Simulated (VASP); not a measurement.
# WSe2: gap on the k-mesh against volume scale, fitted and tested on a withheld row

The database entry behind the starting cell differs from later determinations by our own check (a about 0.2 % long), so it need not match the best structure at ambient conditions.

System: WSe2, 2 W and 4 Se in the cell, space group P6_3/mmc. From the study “WSe2: structure and properties in VASP”.

Method: r2SCAN with rVV10; plane waves and PAW (W, Se) (VASP 6.6.1). Settings shared by all rows: PAW datasets (W, Se), PAW release PBE 64, 9×9×2 k-mesh, ENCUT 400 eV, ISMEAR 0, SIGMA 0.05 eV. The other levels ran on the cell relaxed with r2SCAN + rVV10, and without spin-orbit coupling unless named. Spin-orbit coupling moves the gap of r2SCAN + rVV10 by -0.07 eV and its direct gap by -0.22 eV; the levels run without it lack a shift of about this size, which bears on their distance from experiment. Semilocal functionals usually underestimate gaps. No search among competing phases was made, and a listed structure need not be the one stable at ambient conditions. All values are for a static lattice at zero temperature.

Results; the value marked ? is withheld:

| volume scale | gap on the k-mesh (eV) |
| --- | --- |
| 0.94 | 1.2231 |
| 0.96 | 1.2303 |
| 0.98 | 1.2357 |
| 1 | ? |
| 1.02 | 1.2421 |
| 1.04 | 1.2433 |
| 1.06 | 1.2431 |

**Question.** Fit the rows given and predict the gap on the k-mesh at volume scale = 1.

**Law.** While the same band edges bound the gap, it moves smoothly with the deformation; a parabola in u = ln(V/1) holds the slope and its change. In symbols, E_g = c0 + c1 u + c2 u², with gap on the k-mesh in eV.

**Fit.** Least squares on 6 rows gives c0 = 1.23965, c1 = 0.159993 and c2 = -1.73001.

```csv
volume scale,u,computed,fit,computed − fit
0.94,-0.061875,1.2231,1.22313,-0.00003
0.96,-0.040822,1.2303,1.23024,0.00006
0.98,-0.020203,1.2357,1.23571,-0.00001
1.02,0.019803,1.2421,1.24214,-0.00004
1.04,0.039221,1.2433,1.24326,0.00004
1.06,0.058269,1.2431,1.24310,0.00000
```

The slope at u = 0 is 0.16 eV per unit of ln V, the volume deformation potential of the gap.

**Prediction.** At volume scale = 1, u = 0, so the law predicts 1.23965 eV. The computed value is 1.2396 eV, within one unit of its last digit of the prediction. The row lies between fitted rows, so this is an interpolation. The miss is of the size of the rounding of the printed values.

Wall times in the study that this comes from, which may hold more runs than are used here (VASP, SCF, r2SCAN+rVV10, WSe2, 6 atoms, k-mesh 9×9×2, cutoff 400 eV): 7 runs, 90 s to 1.9 min each, on 4 MPI ranks of Intel Xeon 6975P-C (Granite Rapids), shared host.

[Lines on the potential files, build, host, timing and source positions are cut from VASP's logs without a mark.]

[Logs are printed without paths, hosts, clocks, repeated set-up lines and the standing remarks that a program may print on its own settings, such as how far it seeks lower states.]

[Hosts, paths, dates, database ids (printed as entryN), source tags and the programs' standing remarks are cut or masked in the printed files.]

[A measured line is paired with the nearest computed mode of its activity, which favours agreement.]

[In band tables of VASP the shares of atoms and orbitals are scaled to a sum of 1 inside the atoms' spheres.]
